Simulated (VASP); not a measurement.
# TiPd (Pmma) in VASP: further runs

The runs below take TiPd through single point, with r2SCAN.

All numbers are computed with VASP 6.6.1; they aren't measurements. Logs are shortened: lines on timing, memory, paths and dates and some standing lists are left out, and cuts for length are marked.

## (1) The cell of the first run

Symmetry: Pmma, No. 51, orthorhombic system. Conventional cell: a = 4.567 Å, b = 2.774 Å, c = 4.874 Å, α = 90.00°, β = 90.00°, γ = 90.00°. Ti (site symmetry mm2) has 8 Pd at 2.72 to 2.87 Å and 6 Ti at 2.77 to 3.68 Å within 3.7 Å. Within 3.6 Å of Pd (site symmetry mm2) lie 8 Ti at 2.72 to 2.87 Å and 4 Pd at 2.77 to 2.93 Å.

## (2) Single point, r2SCAN

POSCAR reads:

```
TiPd
1.0
    4.5667943370      0.0000000000      0.0000000000
    0.0000000000      2.7737172127      0.0000000000
    0.0000000000      0.0000000000      4.8741379246
Ti Pd
2 2
Direct
    0.2500000000      0.0000000000      0.7036765807
    0.7500000000      0.0000000000      0.2963234193
    0.2500000000      0.5000000000      0.1875310518
    0.7500000000      0.5000000000      0.8124689482
```

INCAR.step1 reads:

```
SYSTEM = TiPd
PREC = Accurate
ENCUT = 520
ISMEAR = 0
SIGMA = 0.1
LREAL = .False.
LASPH = .True.
NELM = 80
NBANDS = 30
GGA = PE
ALGO = Normal
EDIFF = 1E-4
LWAVE = .True.
LCHARG = .False.
```

INCAR.step2 reads:

```
SYSTEM = TiPd
PREC = Accurate
ENCUT = 520
EDIFF = 1E-7
ISMEAR = 0
SIGMA = 0.1
LREAL = .False.
LASPH = .True.
NELM = 80
ALGO = Normal
ISIF = 2
LWAVE = .False.
LCHARG = .False.
METAGGA = R2SCAN
LMIXTAU = .True.
NBANDS = 30
ISTART = 1
```

KPOINTS reads:

```
Automatic mesh
0
Gamma
  10 16 10
  0 0 0
```

Potentials or basis: VASP PAW PBE potentials, release 64 (Ti_sv, Pd).

Command:

```bash
$ cat potpaw_PBE.64/Ti_sv/POTCAR potpaw_PBE.64/Pd/POTCAR > POTCAR
$ cp INCAR.step1 INCAR
$ mpirun -np 1 vasp_std > vasp.out
$ cp INCAR.step2 INCAR
$ mpirun -np 1 vasp_std > vasp.out
```

OUTCAR:

```text
SYSTEM = TiPd
   PREC = Accurate
   ENCUT = 520
   EDIFF = 1E-7
   ISMEAR = 0
   LREAL = .False.
   LASPH = .True.
   NELM = 80
   ISIF = 2
   METAGGA = R2SCAN
   ISTART = 1

 ion  position               nearest neighbor table
   1  0.250  0.000  0.704-   4 2.72   4 2.72   4 2.72   4 2.72   3 2.74   3 2.74   3 2.87   3 2.87

   2  0.750  0.000  0.296-   3 2.72   3 2.72   3 2.72   3 2.72   4 2.74   4 2.74   4 2.87   4 2.87

   3  0.250  0.500  0.188-   2 2.72   2 2.72   2 2.72   2 2.72   1 2.74   1 2.74   1 2.87   1 2.87
                             4 2.93   4 2.93
   4  0.750  0.500  0.812-   1 2.72   1 2.72   1 2.72   1 2.72   2 2.74   2 2.74   2 2.87   2 2.87
                             3 2.93   3 2.93

  LATTYP: Found a simple orthorhombic cell.
 ALAT       =     2.7737172127
 B/A-ratio  =     1.6464527516
 C/A-ratio  =     1.7572584192

  Lattice vectors:

 A1 = (   0.0000000000,  -2.7737172127,   0.0000000000)
 A2 = (   4.5667943370,   0.0000000000,   0.0000000000)
 A3 = (   0.0000000000,   0.0000000000,   4.8741379246)

Analysis of symmetry for initial positions (statically):
=====================================================================
 Subroutine PRICEL returns:
 Original cell was already a primitive cell.

 Routine SETGRP: Setting up the symmetry group for a
 simple orthorhombic supercell.

 Subroutine GETGRP returns: Found  8 space group operations
 (whereof  4 operations were pure point group operations)
 out of a pool of  8 trial point group operations.

The static configuration has the point symmetry C_2h.
 The point group associated with its full space group is D_2h.

Analysis of symmetry for dynamics (positions and initial velocities):
=====================================================================
 Subroutine PRICEL returns:
 Original cell was already a primitive cell.

 Routine SETGRP: Setting up the symmetry group for a
 simple orthorhombic supercell.

 Subroutine GETGRP returns: Found  8 space group operations
 (whereof  4 operations were pure point group operations)
 out of a pool of  8 trial point group operations.

The dynamic configuration has the point symmetry C_2h.
 The point group associated with its full space group is D_2h.

 Subroutine INISYM returns: Found  8 space group operations
 (whereof  4 operations are pure point group operations),
 and found     1 'primitive' translations

----------------------------------------------------------------------------------------

                                     Primitive cell

  volume of cell :      61.7407

  direct lattice vectors                    reciprocal lattice vectors
     4.566794337  0.000000000  0.000000000     0.218971980  0.000000000  0.000000000
     0.000000000  2.773717213  0.000000000     0.000000000  0.360527020  0.000000000
     0.000000000  0.000000000  4.874137925     0.000000000  0.000000000  0.205164486

  length of vectors
     4.566794337  2.773717213  4.874137925     0.218971980  0.360527020  0.205164486

  position of ions in fractional coordinates (direct lattice)
     0.250000000  0.000000000  0.703676581
     0.750000000  0.000000000  0.296323419
     0.250000000  0.500000000  0.187531052
     0.750000000  0.500000000  0.812468948

  ion indices of the primitive-cell ions
   primitive index   ion index
                 1           1
                 2           2
                 3           3
                 4           4

----------------------------------------------------------------------------------------

 KPOINTS: Automatic mesh

Automatic generation of k-mesh.
 Grid dimensions read from file:
 generate k-points for:   10   16   10

 Generating k-lattice:

  Cartesian coordinates                     Fractional coordinates (reciprocal lattice)
     0.021897198  0.000000000  0.000000000     0.100000000  0.000000000  0.000000000
     0.000000000  0.022532939  0.000000000     0.000000000  0.062500000  0.000000000
     0.000000000  0.000000000  0.020516449     0.000000000  0.000000000  0.100000000

  Length of vectors
     0.021897198  0.022532939  0.020516449

  Shift w.r.t. Gamma in fractional coordinates (k-lattice)
     0.000000000  0.000000000  0.000000000

 Subroutine IBZKPT returns following result:
 ===========================================

 Found    324 irreducible k-points:

 Following reciprocal coordinates:
            Coordinates               Weight
  0.000000  0.000000  0.000000      1.000000
  0.100000  0.000000  0.000000      2.000000
  0.200000  0.000000  0.000000      2.000000
  0.300000  0.000000  0.000000      2.000000
  0.400000  0.000000  0.000000      2.000000
  0.500000  0.000000  0.000000      1.000000
[... 16 lines left out ...]
  0.400000  0.187500  0.000000      4.000000
  0.500000  0.187500  0.000000      2.000000
 [... further k-points ...]
   k-points           NKPTS =    324   k-points in BZ     NKDIM =    324   number of bands    NBANDS=     30
   number of dos      NEDOS =    301   number of ions     NIONS =      4
   total plane-waves  NPLWV =  31104
   dimension x,y,z NGX =    36 NGY =   24 NGZ =   36
   dimension x,y,z NGXF=    72 NGYF=   48 NGZF=   72
   ions per type =               2   2
   NGX,Y,Z   is equivalent  to a cutoff of  13.11, 14.38, 12.28 a.u.
   NGXF,Y,Z  is equivalent  to a cutoff of  26.21, 28.77, 24.56 a.u.
 SYSTEM =  TiPd
   PREC   = accura    normal or accurate (medium, high low for compatibility)
   ISTART =      1    job   : 0-new  1-cont  2-samecut
   ICHARG =      0    charge: 1-file 2-atom 10-const
   ISPIN  =      1    spin polarized calculation?
   LNONCOLLINEAR =      F non collinear calculations
   LSORBIT =      F    spin-orbit coupling
   LASPH  =      T    aspherical Exc in radial PAW
   ENCUT  =  520.0 eV  38.22 Ry    6.18 a.u.   8.49  5.16  9.06*2*pi/ulx,y,z
   NELM   =     80;   NELMIN=  2; NELMDL=  0     # of ELM steps
   EDIFF  = 0.1E-06   stopping-criterion for ELM
   LREAL  =      F    real-space projection
   EDIFFG = 0.1E-05   stopping-criterion for IOM
   NSW    =      0    number of steps for IOM
   IBRION =     -1    ionic relax: 0-MD 1-quasi-New 2-CG
   NFREE  =      0    steps in history (QN), initial steepest desc. (CG)
   ISIF   =      2    stress and relaxation
   ISYM   =      2    0-nonsym 1-usesym 2-fastsym
   POTIM  = 0.5000    time-step for ionic-motion
   TEBEG  =    0.0;   TEEND  =   0.0 temperature during run
   PSTRESS=    0.0 pullay stress
   NELECT =      44.0000    total number of electrons
   NUPDOWN=      -1.0000    fix difference up-down
   EMIN   =  10.00;   EMAX   =-10.00  energy-range for DOS
   EFERMI =   0.00;   METHOD = LEGACY
   ISMEAR =     0;   SIGMA  =   0.10  broadening in eV -4-tet -1-fermi 0-gaus
   EFERMI_NEDOS =   21; number of points for ismear=-14 and -15
   IALGO  =     38    algorithm
   IMIX   =      4    mixing-type and parameters
     AMIX     =   0.40;   BMIX     =  1.00
     AMIX_MAG =   1.60;   BMIX_MAG =  1.00
  volume/ion in A,a.u.               =      15.44       104.16
  Fermi-wavevector in a.u.,A,eV,Ry     =   1.462296  2.763338 29.093461  2.138309
  Thomas-Fermi vector in A             =   2.578526
   LORBIT       =      0    0 simple, 1 ext, 2 COOP (PROOUT), +10 PAW based schemes
   METAGGA = R2SCAN    functional components
   LHFCALC =     F    Hartree Fock is set to
   AEXX    =    0.0000 exact exchange contribution
   IVDW    =     0    specifies the selected vdW correction
   LEPSILON=     F    determine dielectric tensor
   LRPA    =     F    only Hartree local field effects (RPA)
 non-spin polarized calculation
 Gauss-broadening in eV      SIGMA  =   0.10
  energy-cutoff  :      520.00
  volume of cell :       61.74
 maximum number of plane-waves:      1694
 NGX is ok and might be reduce to    36
   NGX = 17   NGY = 11   NGZ = 19

 number of electron      44.0000003 magnetization

 Free energy of the ion-electron system (eV)
  ---------------------------------------------------
  ext. energy  EPLUGINS =         0.00000000
  ---------------------------------------------------
  free energy    TOTEN  =       -74.03173386 eV

  energy without entropy =      -74.01062132  energy(sigma->0) =      -74.02117759

 E-fermi :  10.0014     XC(G=0): -13.5464

 val. band max:        9.9998504961   @ k =   0.1000   0.0625   0.4000
 cond. band min:      10.0022355376   @ k =   0.0000   0.1250   0.1000
 fundamental gap:      0.0023850415
 Fermi energy:        10.0013756517

 k-point     1 :       0.0000    0.0000    0.0000
  band No.  band energies     occupation
      1     -49.6274      2.00000
      2     -49.5993      2.00000
      3     -24.9472      2.00000
      4     -24.9222      2.00000
      5     -24.8108      2.00000
      6     -24.8061      2.00000
[... 22 lines left out ...]
     29      12.7912      0.00000
     30      12.8787      0.00000

 k-point     2 :       0.1000    0.0000    0.0000
  band No.  band energies     occupation
      1     -49.6267      2.00000
      2     -49.5999      2.00000
      3     -24.9473      2.00000
      4     -24.9222      2.00000
      5     -24.8108      2.00000
      6     -24.8078      2.00000
[... 22 lines left out ...]
     29      12.7472      0.00000
     30      12.8093      0.00000

 k-point     3 :       0.2000    0.0000    0.0000
  band No.  band energies     occupation
      1     -49.6245      2.00000
      2     -49.6017      2.00000
      3     -24.9473      2.00000
      4     -24.9227      2.00000
      5     -24.8117      2.00000
      6     -24.8109      2.00000
[... 22 lines left out ...]
     29      12.5964      0.00000
     30      12.6672      0.00000

 k-point     4 :       0.3000    0.0000    0.0000
  band No.  band energies     occupation
      1     -49.6211      2.00000
      2     -49.6046      2.00000
      3     -24.9458      2.00000
      4     -24.9249      2.00000
      5     -24.8154      2.00000
      6     -24.8118      2.00000
[... 616 lines left out ...]
     29      12.3389      0.00000
     30      12.9271      0.00000

 k-point    23 :       0.4000    0.1875    0.0000
  band No.  band energies     occupation
      1     -49.5952      2.00000
      2     -49.5867      2.00000
      3     -24.9206      2.00000
      4     -24.9101      2.00000
      5     -24.7973      2.00000
      6     -24.7959      2.00000
[... 22 lines left out ...]
     29      12.1946      0.00000
     30      12.4648      0.00000

 k-point    24 :       0.5000    0.1875    0.0000
  band No.  band energies     occupation
      1     -49.5909      2.00000
      2     -49.5909      2.00000
      3     -24.9154      2.00000
      4     -24.9154      2.00000
      5     -24.7970      2.00000
      6     -24.7970      2.00000
[... 22 lines left out ...]
     29      12.1374      0.00000
     30      12.1374      0.00000

 [... further k-points ...]

------------------------ aborting loop because EDIFF is reached ----------------------------------------

  FORCE on cell =-STRESS in cart. coord.  units (eV):
  Direction    XX          YY          ZZ          XY          YZ          ZX
  --------------------------------------------------------------------------------------
  -------------------------------------------------------------------------------------
  Total        0.2365652      0.2552430      0.1986209      0.0000000      0.0000000      0.0000000
  in kB        6.1388930      6.6235834      5.1542327      0.0000000      0.0000000      0.0000000
  external PRESSURE =       5.9722364 kB  Pullay stress =       0.0000000 kB

 VOLUME and BASIS-vectors are now :
 -----------------------------------------------------------------------------
  energy-cutoff  :      520.00
  volume of cell :       61.74
      direct lattice vectors                 reciprocal lattice vectors
     4.566794337  0.000000000  0.000000000     0.218971980  0.000000000  0.000000000
     0.000000000  2.773717213  0.000000000     0.000000000  0.360527020  0.000000000
     0.000000000  0.000000000  4.874137925     0.000000000  0.000000000  0.205164486

 POSITION                                       TOTAL-FORCE (eV/Angst)
 -----------------------------------------------------------------------------------
      1.14170      0.00000      3.42982        -0.000000     -0.000000     -0.013348
      3.42510      0.00000      1.44432         0.000000     -0.000000      0.013348
      1.14170      1.38686      0.91405         0.000000      0.000000      0.007137
      3.42510      1.38686      3.96009         0.000000     -0.000000     -0.007137
 -----------------------------------------------------------------------------------
    total drift:                                0.000000     -0.000000      0.000000

  FREE ENERGIE OF THE ION-ELECTRON SYSTEM (eV)
  ---------------------------------------------------
  free  energy   TOTEN  =       -74.0317338631 eV

  energy  without entropy=      -74.0106213196  energy(sigma->0) =      -74.02117759
```

Run time: 50 min. Hardware: 1 thread of Oxide Virtual Turin-like, shared host; peak memory 0.56 GiB.

What came out:

```yaml
Free_energy: -74.0317 eV
Pressure: 0.6 GPa
Largest_force: 0.013 eV/Å
Band_gap_on_the_k_mesh: zero (bands 22 and 23 overlap by 1.70 eV)
```

Forces in eV/Å, atoms in the order of the input:
```
Ti   0.000  0.000 -0.013
Ti   0.000  0.000  0.013
Pd   0.000  0.000  0.007
Pd   0.000  0.000 -0.007
```

Caveat: the PAW data sets were made with another functional, which shifts forces and pressure a little.

## (3) Single point, r2SCAN (15.90 Å³/atom)

This run uses another cell than the first one, of 15.90 Å³/atom.

POSCAR reads:

```
TiPd
1.0
    4.6053737918      0.0000000000      0.0000000000
    0.0000000000      2.8032563977      0.0000000000
    0.0000000000      0.0000000000      4.9258475569
Ti Pd
2 2
Direct
    0.2500000000      0.0000000000      0.7060031273
    0.7500000000      0.0000000000      0.2939968727
    0.2500000000      0.5000000000      0.1877169226
    0.7500000000      0.5000000000      0.8122830774
```

INCAR.step1 reads:

```
ALGO = Normal
EDIFF = 1E-4
ENCUT = 520
GGA = PE
ISMEAR = 0
LASPH = True
LCHARG = False
LREAL = False
LWAVE = True
NBANDS = 30
NELM = 80
PREC = Accurate
SIGMA = 0.1
```

INCAR.step2 reads:

```
ALGO = Normal
EDIFF = 1E-6
ENCUT = 520
ISIF = 2
ISMEAR = 0
ISTART = 1
LASPH = True
LCHARG = True
LELF = True
LMIXTAU = True
LREAL = False
LVHAR = True
LWAVE = False
METAGGA = R2SCAN
NBANDS = 30
NELM = 80
PREC = Accurate
SIGMA = 0.1
```

KPOINTS reads:

```
k-points
0
Gamma
  10 16 10
```

Potentials or basis: VASP PAW PBE potentials, release 64 (Ti_sv, Pd).

Command:

```bash
$ cat potpaw_PBE.64/Ti_sv/POTCAR potpaw_PBE.64/Pd/POTCAR > POTCAR
$ cp INCAR.step1 INCAR
$ mpirun -np 1 vasp_std > vasp.out
$ cp INCAR.step2 INCAR
$ mpirun -np 1 vasp_std > vasp.out
```

Run time: 22 min. Hardware: 1 thread of Oxide Virtual Turin-like, shared host; peak memory 0.57 GiB.

It converged, with:

```yaml
Free_energy: -74.0116 eV
Pressure: -4.1 GPa
Largest_force: 0.014 eV/Å
Band_gap_on_the_k_mesh: zero (bands 22 and 23 overlap by 1.62 eV)
```

Forces on the atoms (eV/Å):
```
Ti   0.000  0.000 -0.014
Ti   0.000  0.000  0.014
Pd   0.000  0.000  0.005
Pd   0.000  0.000 -0.005
```

Stress tensor (GPa, compression positive):
```
-4.12  0.00  0.00
 0.00 -3.97  0.00
 0.00  0.00 -4.15
```

Levels at points of the mesh, in eV from the Fermi level:
```tsv
k point	band 18	band 19	band 20	band 21	band 22	band 23	band 24	band 25	band 26	band 27
(0.00, 0.00, 0.00)	-2.51	-2.49	-1.87	-0.78	-0.26	-0.09	0.18	0.60	2.00	2.51
(0.50, 0.00, 0.00)	-2.91	-2.40	-2.40	-0.74	-0.74	0.41	0.41	0.81	0.81	2.09
(0.00, 0.50, 0.00)	-2.67	-1.55	-1.50	-1.34	-0.78	0.13	0.39	0.79	1.31	1.84
(0.50, 0.50, 0.00)	-3.35	-0.69	-0.69	-0.52	-0.52	0.29	0.29	0.94	0.94	2.66
(0.00, 0.00, 0.50)	-2.63	-2.63	-2.40	-0.98	-0.43	-0.30	0.12	0.31	0.86	2.01
(0.50, 0.00, 0.50)	-2.81	-2.29	-2.29	-1.66	-1.66	-0.69	-0.69	0.82	0.82	1.77
(0.00, 0.50, 0.50)	-2.87	-1.09	-0.42	-0.27	0.24	0.31	0.56	0.58	2.28	2.43
(0.50, 0.50, 0.50)	-2.15	0.00	0.00	0.93	0.93	1.02	1.02	1.35	1.35	2.35
```

Caveat: the cell stands under tension; the PAW data sets were made with another functional, which shifts forces and pressure a little.

(Part 1 of 2 ends here.)
